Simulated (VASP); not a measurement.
Here is a VASP 6.6.1 calculation.

The input INCAR:

```
SYSTEM = TlF
PREC     = Accurate       ! precision mode
ENCUT    = 520            ! plane-wave cutoff, eV
EDIFF    = 1E-6           ! SCF threshold, eV
ISMEAR   = 0              ! smearing method
SIGMA    = 0.05           ! smearing width, eV
LREAL    = .FALSE.        ! projectors in reciprocal space
LASPH    = .TRUE.         ! aspherical terms in the spheres
NELM     = 100            ! most SCF steps
ALGO     = Normal         ! electronic algorithm
ISIF     = 2              ! what is computed and relaxed
LWAVE    = .FALSE.        ! write WAVECAR
LCHARG   = .TRUE.         ! write CHGCAR
LDIPOL   = .TRUE.       
IDIPOL   = 3            
DIPOL    = 0.5 0.5 0.500
GGA      = PE             ! functional
LELF     = .TRUE.         ! ELF
LVHAR    = .TRUE.       
LVACPOTAV= .TRUE.
```

Contents of KPOINTS:

```
regular mesh
0
G
  7 7 1
  0 0 0
```

POSCAR

```
TlF
1.0
    4.0976037205      0.0000000000      0.0000000000
    0.4131301769      4.0767241392      0.0000000000
    0.0000000000      0.0000000000     25.3600000000
Tl F
5 5
Direct
    0.5000000000      0.5000000000      0.2957413249
    0.0000000000      0.0000000000      0.3978706625
    0.5000000000      0.5000000000      0.5000000000
    0.0000000000      0.0000000000      0.6021293375
    0.5000000000      0.5000000000      0.7042586751
    0.0000000000      0.0000000000      0.2957413249
    0.5000000000      0.5000000000      0.3978706625
    0.0000000000      0.0000000000      0.5000000000
    0.5000000000      0.5000000000      0.6021293375
    0.0000000000      0.0000000000      0.7042586751
```

Potentials or basis: VASP PAW PBE potentials, release 64 (Tl_d, F).

Command:

```sh
$ cat potpaw_PBE.64/Tl_d/POTCAR potpaw_PBE.64/F/POTCAR > POTCAR
$ mpirun -np 1 vasp_std > vasp.out
```

Problem. What does it give for the ionisation potential of the upper face?

Solution. 5.63 eV.

Problem. Predict the largest force.

Solution. 0.411 eV/Å.

Forces in eV/Å, atoms in the order of the input:
```
Tl   0.000  0.000 -0.411
Tl   0.000  0.000 -0.165
Tl   0.000  0.000  0.000
Tl   0.000  0.000  0.165
Tl   0.000  0.000  0.411
F    0.000  0.000  0.020
F    0.000  0.000 -0.314
F    0.000  0.000  0.000
F    0.000  0.000  0.314
F    0.000  0.000 -0.020
```

Cost: the VASP run behind this took 7 min (wall time) on one MPI rank of Intel Xeon 6975P-C (Granite Rapids). The host was shared with other jobs, which can slow a run.
